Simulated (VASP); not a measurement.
# Quasi-harmonic expansion of SrO, part 4 of 6

Aim: the thermal expansion and heat capacity of SrO from phonons at several volumes. The start is a cell from a database of measured crystal structures.

VASP 6.6.1; PBEsol; plane waves and PAW (Sr_sv, O).

So far, highest frequency (cm⁻¹): step 5 (force constants in the supercell, volume scale 1) 469.

The database entry behind the starting cell differs from later determinations by our own check (about 0.5 % short), so it need not match the best structure at ambient conditions.

### Step 8. Static energy at fixed volume, volume scale 1.04

System of this step: SrO. It takes space group Fm-3m (No. 225, cubic). The conventional cell has a = 5.201 Å, b = 5.201 Å, c = 5.201 Å, α = 90.00°, β = 90.00°, γ = 90.00°. Nearest to Sr lie 6 O at 2.60 Å. O has 6 Sr at 2.60 Å nearest. Farther neighbours and most contacts between anions are not listed.

Contents of INCAR:

```
SYSTEM = SrO
PREC = Accurate
ENCUT = 520
EDIFF = 1E-08
NELM = 100
ISMEAR = 0
SIGMA = 0.05
LREAL = .FALSE.
ALGO = Normal
GGA = PS
NBANDS = 14
LORBIT = 11
LWAVE = .FALSE.
LCHARG = .FALSE.
KPAR = 12
IBRION = 2
NSW = 30
ISIF = 4
EDIFFG = -0.002
```

Contents of POSCAR:

```
SrO
1.0
    0.0000000000      2.6007222732      2.6007222732
    2.6007222732      0.0000000000      2.6007222732
    2.6007222732      2.6007222732      0.0000000000
Sr O
1 1
Direct
    0.5000000000      0.5000000000      0.5000000000
    0.0000000000      0.0000000000      0.0000000000
```

Contents of KPOINTS:

```
Automatic mesh
0
Gamma
11 11 11
0 0 0
```

The projector-augmented-wave data sets are Sr_sv and O (PBE family, release 64).

The run is started by

```bash
$ mpirun -np 12 vasp_std
```

What it wrote:

```text
[... set-up lines as in an earlier step ...]
 entering main loop
       N       E                     dE             d eps       ncg     rms          rms(c)
DAV:   1     0.621523737498E+02    0.62152E+02   -0.78846E+03  1568   0.107E+03
DAV:   2    -0.110874219184E+02   -0.73240E+02   -0.67406E+02  2212   0.221E+02
DAV:   3    -0.145236750710E+02   -0.34363E+01   -0.34195E+01  2214   0.414E+01
DAV:   4    -0.145946638982E+02   -0.70989E-01   -0.70949E-01  1958   0.409E+00
[...]
DAV:  15    -0.126259231739E+02   -0.14451E-07   -0.49921E-09  1250   0.584E-04    0.366E-04
DAV:  16    -0.126259231634E+02    0.10494E-07   -0.11701E-09   838   0.355E-04    0.960E-05
DAV:  17    -0.126259231674E+02   -0.39768E-08   -0.36245E-10   808   0.137E-04
   1 F= -.12625923E+02 E0= -.12625923E+02  d E =-.126259E+02
[...]
reached required accuracy - stopping structural energy minimisation
```

Wall time 4 s (12 MPI ranks of AMD EPYC 9R45, shared host); peak memory 1.9 GiB; 34 s of CPU time.

Parts of OUTCAR (step 8):

```text
  Total       -0.7392045     -0.7392045     -0.7392045     -0.0000000      0.0000000      0.0000000
  in kB      -33.6638073    -33.6638073    -33.6638073     -0.0000000      0.0000000      0.0000000
  external PRESSURE =     -33.6638073 kB  Pullay stress =       0.0000000 kB

 POSITION                                       TOTAL-FORCE (eV/Angst)
 -----------------------------------------------------------------------------------
      2.60072      2.60072      2.60072        -0.000000      0.000000     -0.000000
      0.00000      0.00000      0.00000         0.000000     -0.000000      0.000000
 -----------------------------------------------------------------------------------
    total drift:                                0.000000      0.000000      0.000000

  FREE ENERGIE OF THE ION-ELECTRON SYSTEM (eV)
  ---------------------------------------------------
  free  energy   TOTEN  =       -12.6259231674 eV

  energy  without entropy=      -12.6259231674  energy(sigma->0) =      -12.62592317

[... 2 parts as in an earlier step ...]

[... 2 further parts left out ...]
[key lines of the parts left out:]
E-fermi :   1.6747
```

Little changed from the start: no atom moved by 0.005 Å and no cell edge by 0.1 %.

### Step 9. Force constants in the supercell, volume scale 1.04

System of this step: SrO. The cell holds 54 atoms: 27 Sr and 27 O. Its edges and angles: a = 11.034 Å, b = 11.034 Å, c = 11.034 Å, α = 60.0°, β = 60.0°, γ = 60.0°. It derives from SrO, repeated 3×3×3.

Contents of INCAR:

```
SYSTEM = SrO
PREC = Accurate
ENCUT = 520
EDIFF = 1E-07
NELM = 100
ISMEAR = 0
SIGMA = 0.05
LREAL = .FALSE.
ALGO = Normal
GGA = PS
NBANDS = 264
LWAVE = .FALSE.
LCHARG = .FALSE.
KPAR = 4
IBRION = 6
NSW = 1
NFREE = 2
POTIM = 0.015
ISIF = 0
ADDGRID = .TRUE.
```

Contents of POSCAR:

```
SrO
1.0
    0.0000000000      7.8021668196      7.8021668196
    7.8021668196      0.0000000000      7.8021668196
    7.8021668196      7.8021668196      0.0000000000
Sr O
27 27
Direct
    0.1666666667      0.1666666667      0.1666666667
    0.1666666667      0.1666666667      0.5000000000
    0.1666666667      0.1666666667      0.8333333333
    0.1666666667      0.5000000000      0.1666666667
    0.1666666667      0.5000000000      0.5000000000
    0.1666666667      0.5000000000      0.8333333333
    0.1666666667      0.8333333333      0.1666666667
    0.1666666667      0.8333333333      0.5000000000
    0.1666666667      0.8333333333      0.8333333333
    0.5000000000      0.1666666667      0.1666666667
    0.5000000000      0.1666666667      0.5000000000
    0.5000000000      0.1666666667      0.8333333333
    0.5000000000      0.5000000000      0.1666666667
    0.5000000000      0.5000000000      0.5000000000
    0.5000000000      0.5000000000      0.8333333333
    0.5000000000      0.8333333333      0.1666666667
    0.5000000000      0.8333333333      0.5000000000
    0.5000000000      0.8333333333      0.8333333333
    0.8333333333      0.1666666667      0.1666666667
    0.8333333333      0.1666666667      0.5000000000
    0.8333333333      0.1666666667      0.8333333333
    0.8333333333      0.5000000000      0.1666666667
    0.8333333333      0.5000000000      0.5000000000
    0.8333333333      0.5000000000      0.8333333333
    0.8333333333      0.8333333333      0.1666666667
    0.8333333333      0.8333333333      0.5000000000
    0.8333333333      0.8333333333      0.8333333333
    0.0000000000      0.0000000000      0.0000000000
    0.0000000000      0.0000000000      0.3333333333
    0.0000000000      0.0000000000      0.6666666667
    0.0000000000      0.3333333333      0.0000000000
    0.0000000000      0.3333333333      0.3333333333
    0.0000000000      0.3333333333      0.6666666667
    0.0000000000      0.6666666667      0.0000000000
    0.0000000000      0.6666666667      0.3333333333
    0.0000000000      0.6666666667      0.6666666667
    0.3333333333      0.0000000000      0.0000000000
    0.3333333333      0.0000000000      0.3333333333
    0.3333333333      0.0000000000      0.6666666667
    0.3333333333      0.3333333333      0.0000000000
    0.3333333333      0.3333333333      0.3333333333
    0.3333333333      0.3333333333      0.6666666667
    0.3333333333      0.6666666667      0.0000000000
    0.3333333333      0.6666666667      0.3333333333
    0.3333333333      0.6666666667      0.6666666667
    0.6666666667      0.0000000000      0.0000000000
    0.6666666667      0.0000000000      0.3333333333
    0.6666666667      0.0000000000      0.6666666667
    0.6666666667      0.3333333333      0.0000000000
    0.6666666667      0.3333333333      0.3333333333
    0.6666666667      0.3333333333      0.6666666667
    0.6666666667      0.6666666667      0.0000000000
    0.6666666667      0.6666666667      0.3333333333
    0.6666666667      0.6666666667      0.6666666667
```

Contents of KPOINTS:

```
Automatic mesh
0
Gamma
2 2 2
0 0 0
```

The run is started by

```bash
$ mpirun -np 12 vasp_std
```

What it wrote:

```text
[... set-up lines as in an earlier step ...]
 entering main loop
       N       E                     dE             d eps       ncg     rms          rms(c)
DAV:   1     0.315934351576E+04    0.31593E+04   -0.22406E+05  1584   0.157E+03
DAV:   2    -0.920309507554E+02   -0.32514E+04   -0.31205E+04  1908   0.379E+02
DAV:   3    -0.375688136883E+03   -0.28366E+03   -0.28179E+03  1989   0.100E+02
DAV:   4    -0.393361054631E+03   -0.17673E+02   -0.17628E+02  2340   0.206E+01
[...]
DAV:  15    -0.340899454358E+03    0.24003E-05   -0.54052E-05  1989   0.145E-02    0.594E-02
DAV:  16    -0.340899454096E+03    0.26220E-06   -0.96516E-06  2172   0.448E-03    0.220E-02
DAV:  17    -0.340899454194E+03   -0.98160E-07   -0.61485E-07  1530   0.162E-03
   1 F= -.34089945E+03 E0= -.34089945E+03  d E =-.541357E-15
[...]
2 F= -.34089871E+03 E0= -.34089871E+03  d E =-.466626E-15
[...]
3 F= -.34089871E+03 E0= -.34089871E+03  d E =-.469208E-15
[...]
4 F= -.34089893E+03 E0= -.34089893E+03  d E =-.396124E-15
[...]
5 F= -.34089893E+03 E0= -.34089893E+03  d E =-.396463E-15
 Finite differences progress:
  Degree of freedom:   2/  2
  Displacement:        2/  2
  Total:               4/  4
```

Wall time 16 min (12 MPI ranks); peak memory 16 GiB.

From OUTCAR (step 9):

```text
 POSITION                                       TOTAL-FORCE (eV/Angst)
 -----------------------------------------------------------------------------------
      2.60072      2.60072      2.60072         0.000854      0.002952      0.002952
      5.20144      5.20144      2.60072         0.000817      0.002970     -0.002970
      7.80217      7.80217      2.60072        -0.012038     -0.000000     -0.000007
      5.20144      2.60072      5.20144         0.000817     -0.002970      0.002970
      7.80217      5.20144      5.20144        -0.000172      0.000006      0.000006
     10.40289      7.80217      5.20144         0.002474     -0.000000      0.003862
      7.80217      2.60072      7.80217        -0.012038     -0.000007     -0.000000
     10.40289      5.20144      7.80217         0.002474      0.003862     -0.000000
     13.00361      7.80217      7.80217        -0.003194     -0.000000     -0.000000
      2.60072      5.20144      5.20144         0.000854     -0.002952     -0.002952
      5.20144      7.80217      5.20144         0.002427     -0.000000     -0.003835
      7.80217     10.40289      5.20144        -0.000172     -0.000006      0.000006
      5.20144      5.20144      7.80217         0.002427     -0.003835     -0.000000
      7.80217      7.80217      7.80217         0.002672     -0.000000     -0.000000
[...]
-----------------------------------------------------------------------------------
    total drift:                               -0.000584     -0.000000     -0.000000

  FREE ENERGIE OF THE ION-ELECTRON SYSTEM (eV)
  ---------------------------------------------------
  free  energy   TOTEN  =      -340.8989285721 eV

  energy  without entropy=     -340.8989285721  energy(sigma->0) =     -340.89892857

[... 1 part as in an earlier step ...]

[... 2 further parts left out ...]
[key lines of the parts left out:]
E-fermi :   1.6080
```

### Step 10. Static energy at fixed volume, volume scale 0.98

System of this step: SrO. The structure is cubic, space group Fm-3m (No. 225). The conventional cell has a = 5.099 Å, b = 5.099 Å, c = 5.099 Å, α = 90.00°, β = 90.00°, γ = 90.00°. Nearest to Sr lie 6 O at 2.55 Å. O has 6 Sr at 2.55 Å nearest. Farther neighbours and most contacts between anions are not listed.

Contents of INCAR:

```
SYSTEM = SrO
PREC = Accurate
ENCUT = 520
EDIFF = 1E-08
NELM = 100
ISMEAR = 0
SIGMA = 0.05
LREAL = .FALSE.
ALGO = Normal
GGA = PS
NBANDS = 14
LORBIT = 11
LWAVE = .FALSE.
LCHARG = .FALSE.
KPAR = 12
IBRION = 2
NSW = 30
ISIF = 4
EDIFFG = -0.002
```

Contents of POSCAR:

```
SrO
1.0
    0.0000000000      2.5497145124      2.5497145124
    2.5497145124      0.0000000000      2.5497145124
    2.5497145124      2.5497145124      0.0000000000
Sr O
1 1
Direct
    0.5000000000      0.5000000000      0.5000000000
    0.0000000000      0.0000000000      0.0000000000
```

Contents of KPOINTS:

```
Automatic mesh
0
Gamma
11 11 11
0 0 0
```

The run is started by

```bash
$ mpirun -np 12 vasp_std
```

What it wrote:

```text
[... set-up lines as in an earlier step ...]
 entering main loop
       N       E                     dE             d eps       ncg     rms          rms(c)
DAV:   1     0.611748549350E+02    0.61175E+02   -0.80252E+03  1568   0.108E+03
DAV:   2    -0.111426473111E+02   -0.72318E+02   -0.66657E+02  2136   0.223E+02
DAV:   3    -0.145600017289E+02   -0.34174E+01   -0.34034E+01  2274   0.424E+01
DAV:   4    -0.146169127488E+02   -0.56911E-01   -0.56901E-01  1870   0.429E+00
[...]
DAV:  15    -0.126351090317E+02   -0.16061E-07   -0.39927E-09  1156   0.529E-04    0.357E-04
DAV:  16    -0.126351090199E+02    0.11811E-07   -0.12209E-09   844   0.320E-04    0.818E-05
DAV:  17    -0.126351090222E+02   -0.23290E-08   -0.51650E-10   808   0.144E-04
   1 F= -.12635109E+02 E0= -.12635109E+02  d E =-.126351E+02
[...]
reached required accuracy - stopping structural energy minimisation
```

Run time: 3.8 s. Hardware: 12 MPI ranks; peak memory 1.9 GiB; 32 s of CPU time.

Parts of OUTCAR (step 10):

```text
  Total        0.4109893      0.4109893      0.4109893     -0.0000000      0.0000000      0.0000000
  in kB       19.8626132     19.8626132     19.8626132     -0.0000000      0.0000000      0.0000000
  external PRESSURE =      19.8626132 kB  Pullay stress =       0.0000000 kB

 POSITION                                       TOTAL-FORCE (eV/Angst)
 -----------------------------------------------------------------------------------
      2.54971      2.54971      2.54971         0.000000     -0.000000     -0.000000
      0.00000      0.00000      0.00000        -0.000000      0.000000      0.000000
 -----------------------------------------------------------------------------------
    total drift:                                0.000000      0.000000      0.000000

  FREE ENERGIE OF THE ION-ELECTRON SYSTEM (eV)
  ---------------------------------------------------
  free  energy   TOTEN  =       -12.6351090222 eV

  energy  without entropy=      -12.6351090222  energy(sigma->0) =      -12.63510902

[... 2 parts as in an earlier step ...]

[... 2 further parts left out ...]
[key lines of the parts left out:]
E-fermi :   1.8261
```

Little changed from the start: no atom moved by 0.005 Å and no cell edge by 0.1 %.

### Step 11. Force constants in the supercell, volume scale 0.98

System of this step: SrO. The cell holds 54 atoms: 27 Sr and 27 O. Its edges and angles: a = 10.818 Å, b = 10.818 Å, c = 10.818 Å, α = 60.0°, β = 60.0°, γ = 60.0°. It derives from SrO, repeated 3×3×3.

Contents of INCAR:

```
SYSTEM = SrO
PREC = Accurate
ENCUT = 520
EDIFF = 1E-07
NELM = 100
ISMEAR = 0
SIGMA = 0.05
LREAL = .FALSE.
ALGO = Normal
GGA = PS
NBANDS = 264
LWAVE = .FALSE.
LCHARG = .FALSE.
KPAR = 4
IBRION = 6
NSW = 1
NFREE = 2
POTIM = 0.015
ISIF = 0
ADDGRID = .TRUE.
```

Contents of POSCAR:

```
SrO
1.0
    0.0000000000      7.6491435372      7.6491435372
    7.6491435372      0.0000000000      7.6491435372
    7.6491435372      7.6491435372      0.0000000000
Sr O
27 27
Direct
    0.1666666667      0.1666666667      0.1666666667
    0.1666666667      0.1666666667      0.5000000000
    0.1666666667      0.1666666667      0.8333333333
    0.1666666667      0.5000000000      0.1666666667
    0.1666666667      0.5000000000      0.5000000000
    0.1666666667      0.5000000000      0.8333333333
    0.1666666667      0.8333333333      0.1666666667
    0.1666666667      0.8333333333      0.5000000000
    0.1666666667      0.8333333333      0.8333333333
    0.5000000000      0.1666666667      0.1666666667
    0.5000000000      0.1666666667      0.5000000000
    0.5000000000      0.1666666667      0.8333333333
    0.5000000000      0.5000000000      0.1666666667
    0.5000000000      0.5000000000      0.5000000000
    0.5000000000      0.5000000000      0.8333333333
    0.5000000000      0.8333333333      0.1666666667
    0.5000000000      0.8333333333      0.5000000000
    0.5000000000      0.8333333333      0.8333333333
    0.8333333333      0.1666666667      0.1666666667
    0.8333333333      0.1666666667      0.5000000000
    0.8333333333      0.1666666667      0.8333333333
    0.8333333333      0.5000000000      0.1666666667
    0.8333333333      0.5000000000      0.5000000000
    0.8333333333      0.5000000000      0.8333333333
    0.8333333333      0.8333333333      0.1666666667
    0.8333333333      0.8333333333      0.5000000000
    0.8333333333      0.8333333333      0.8333333333
    0.0000000000      0.0000000000      0.0000000000
    0.0000000000      0.0000000000      0.3333333333
    0.0000000000      0.0000000000      0.6666666667
    0.0000000000      0.3333333333      0.0000000000
    0.0000000000      0.3333333333      0.3333333333
    0.0000000000      0.3333333333      0.6666666667
    0.0000000000      0.6666666667      0.0000000000
    0.0000000000      0.6666666667      0.3333333333
    0.0000000000      0.6666666667      0.6666666667
    0.3333333333      0.0000000000      0.0000000000
    0.3333333333      0.0000000000      0.3333333333
    0.3333333333      0.0000000000      0.6666666667
    0.3333333333      0.3333333333      0.0000000000
    0.3333333333      0.3333333333      0.3333333333
    0.3333333333      0.3333333333      0.6666666667
    0.3333333333      0.6666666667      0.0000000000
    0.3333333333      0.6666666667      0.3333333333
    0.3333333333      0.6666666667      0.6666666667
    0.6666666667      0.0000000000      0.0000000000
    0.6666666667      0.0000000000      0.3333333333
    0.6666666667      0.0000000000      0.6666666667
    0.6666666667      0.3333333333      0.0000000000
    0.6666666667      0.3333333333      0.3333333333
    0.6666666667      0.3333333333      0.6666666667
    0.6666666667      0.6666666667      0.0000000000
    0.6666666667      0.6666666667      0.3333333333
    0.6666666667      0.6666666667      0.6666666667
```

Contents of KPOINTS:

```
Automatic mesh
0
Gamma
2 2 2
0 0 0
```

The run is started by

```bash
$ mpirun -np 12 vasp_std
```

What it wrote:

```text
[... set-up lines as in an earlier step ...]
 entering main loop
       N       E                     dE             d eps       ncg     rms          rms(c)
DAV:   1     0.316376874915E+04    0.31638E+04   -0.22583E+05  1584   0.159E+03
DAV:   2    -0.958827345265E+02   -0.32597E+04   -0.31225E+04  1908   0.383E+02
DAV:   3    -0.377231096202E+03   -0.28135E+03   -0.27960E+03  2007   0.101E+02
DAV:   4    -0.394034581728E+03   -0.16803E+02   -0.16766E+02  2322   0.200E+01
[...]
DAV:  18    -0.341149364415E+03    0.81676E-06   -0.83202E-07  1602   0.178E-03    0.730E-03
DAV:  19    -0.341149364076E+03    0.33893E-06   -0.32053E-07  1314   0.109E-03    0.164E-03
DAV:  20    -0.341149364030E+03    0.46348E-07   -0.41656E-08  1008   0.375E-04
   1 F= -.34114936E+03 E0= -.34114936E+03  d E =-.777852E-17
[...]
2 F= -.34114848E+03 E0= -.34114848E+03  d E =-.481327E-16
[...]
3 F= -.34114848E+03 E0= -.34114848E+03  d E =-.151725E-14
[...]
4 F= -.34114873E+03 E0= -.34114873E+03  d E =-.103146E-12
[...]
5 F= -.34114873E+03 E0= -.34114873E+03  d E =-.153823E-12
 Finite differences progress:
  Degree of freedom:   2/  2
  Displacement:        2/  2
  Total:               4/  4
```

The job ended after 14 min (12 MPI ranks; peak memory 15 GiB; 2.3 h of CPU time).

Parts of OUTCAR (step 11):

```text
 POSITION                                       TOTAL-FORCE (eV/Angst)
 -----------------------------------------------------------------------------------
      2.54971      2.54971      2.54971         0.000939      0.003182      0.003182
      5.09943      5.09943      2.54971         0.000896      0.003205     -0.003205
      7.64914      7.64914      2.54971        -0.011436      0.000000     -0.000050
      5.09943      2.54971      5.09943         0.000896     -0.003205      0.003205
      7.64914      5.09943      5.09943        -0.000208      0.000005      0.000005
     10.19886      7.64914      5.09943         0.002697      0.000000      0.004198
      7.64914      2.54971      7.64914        -0.011436     -0.000050      0.000000
     10.19886      5.09943      7.64914         0.002697      0.004198      0.000000
     12.74857      7.64914      7.64914        -0.011427      0.000000      0.000000
      2.54971      5.09943      5.09943         0.000939     -0.003182     -0.003182
      5.09943      7.64914      5.09943         0.002640      0.000000     -0.004165
      7.64914     10.19886      5.09943        -0.000208     -0.000005      0.000005
      5.09943      5.09943      7.64914         0.002640     -0.004165      0.000000
      7.64914      7.64914      7.64914         0.002816      0.000000      0.000000
[...]
-----------------------------------------------------------------------------------
    total drift:                               -0.000234     -0.000000     -0.000000

  FREE ENERGIE OF THE ION-ELECTRON SYSTEM (eV)
  ---------------------------------------------------
  free  energy   TOTEN  =      -341.1487287021 eV

  energy  without entropy=     -341.1487287021  energy(sigma->0) =     -341.14872870

[... 1 part as in an earlier step ...]

[... 2 further parts left out ...]
[key lines of the parts left out:]
E-fermi :   1.8583
```

The vibrational free energy by temperature:

| temperature (K) | vibrational free energy (meV/atom) |
| --- | --- |
| 0 | 41.8 |
| 40 | 41.7 |
| 120 | 37.5 |
| 160 | 32.5 |
| 240 | 17.2 |
| 280 | 7.31 |
| 360 | -16.3 |
| 400 | -29.8 |
| 480 | -59.6 |
| 520 | -75.8 |
| 600 | -110 |
| 640 | -129 |
| 720 | -167 |
| 760 | -187 |
| 840 | -229 |
| 880 | -251 |
| 960 | -295 |
| 1000 | -318 |
| 1080 | -366 |
| 1120 | -390 |
| 1200 | -439 |
| 1240 | -464 |

(Continued in part 5 of 6.)

[Lines on the potential files, build, host, timing and source positions are cut from VASP's logs without a mark.]

[Logs are printed without paths, hosts, clocks, repeated set-up lines and the standing remarks that a program may print on its own settings, such as how far it seeks lower states.]

[Hosts, paths, dates, database ids (printed as entryN), source tags and the programs' standing remarks are cut or masked in the printed files.]

[In band tables of VASP the shares of atoms and orbitals are scaled to a sum of 1 inside the atoms' spheres.]
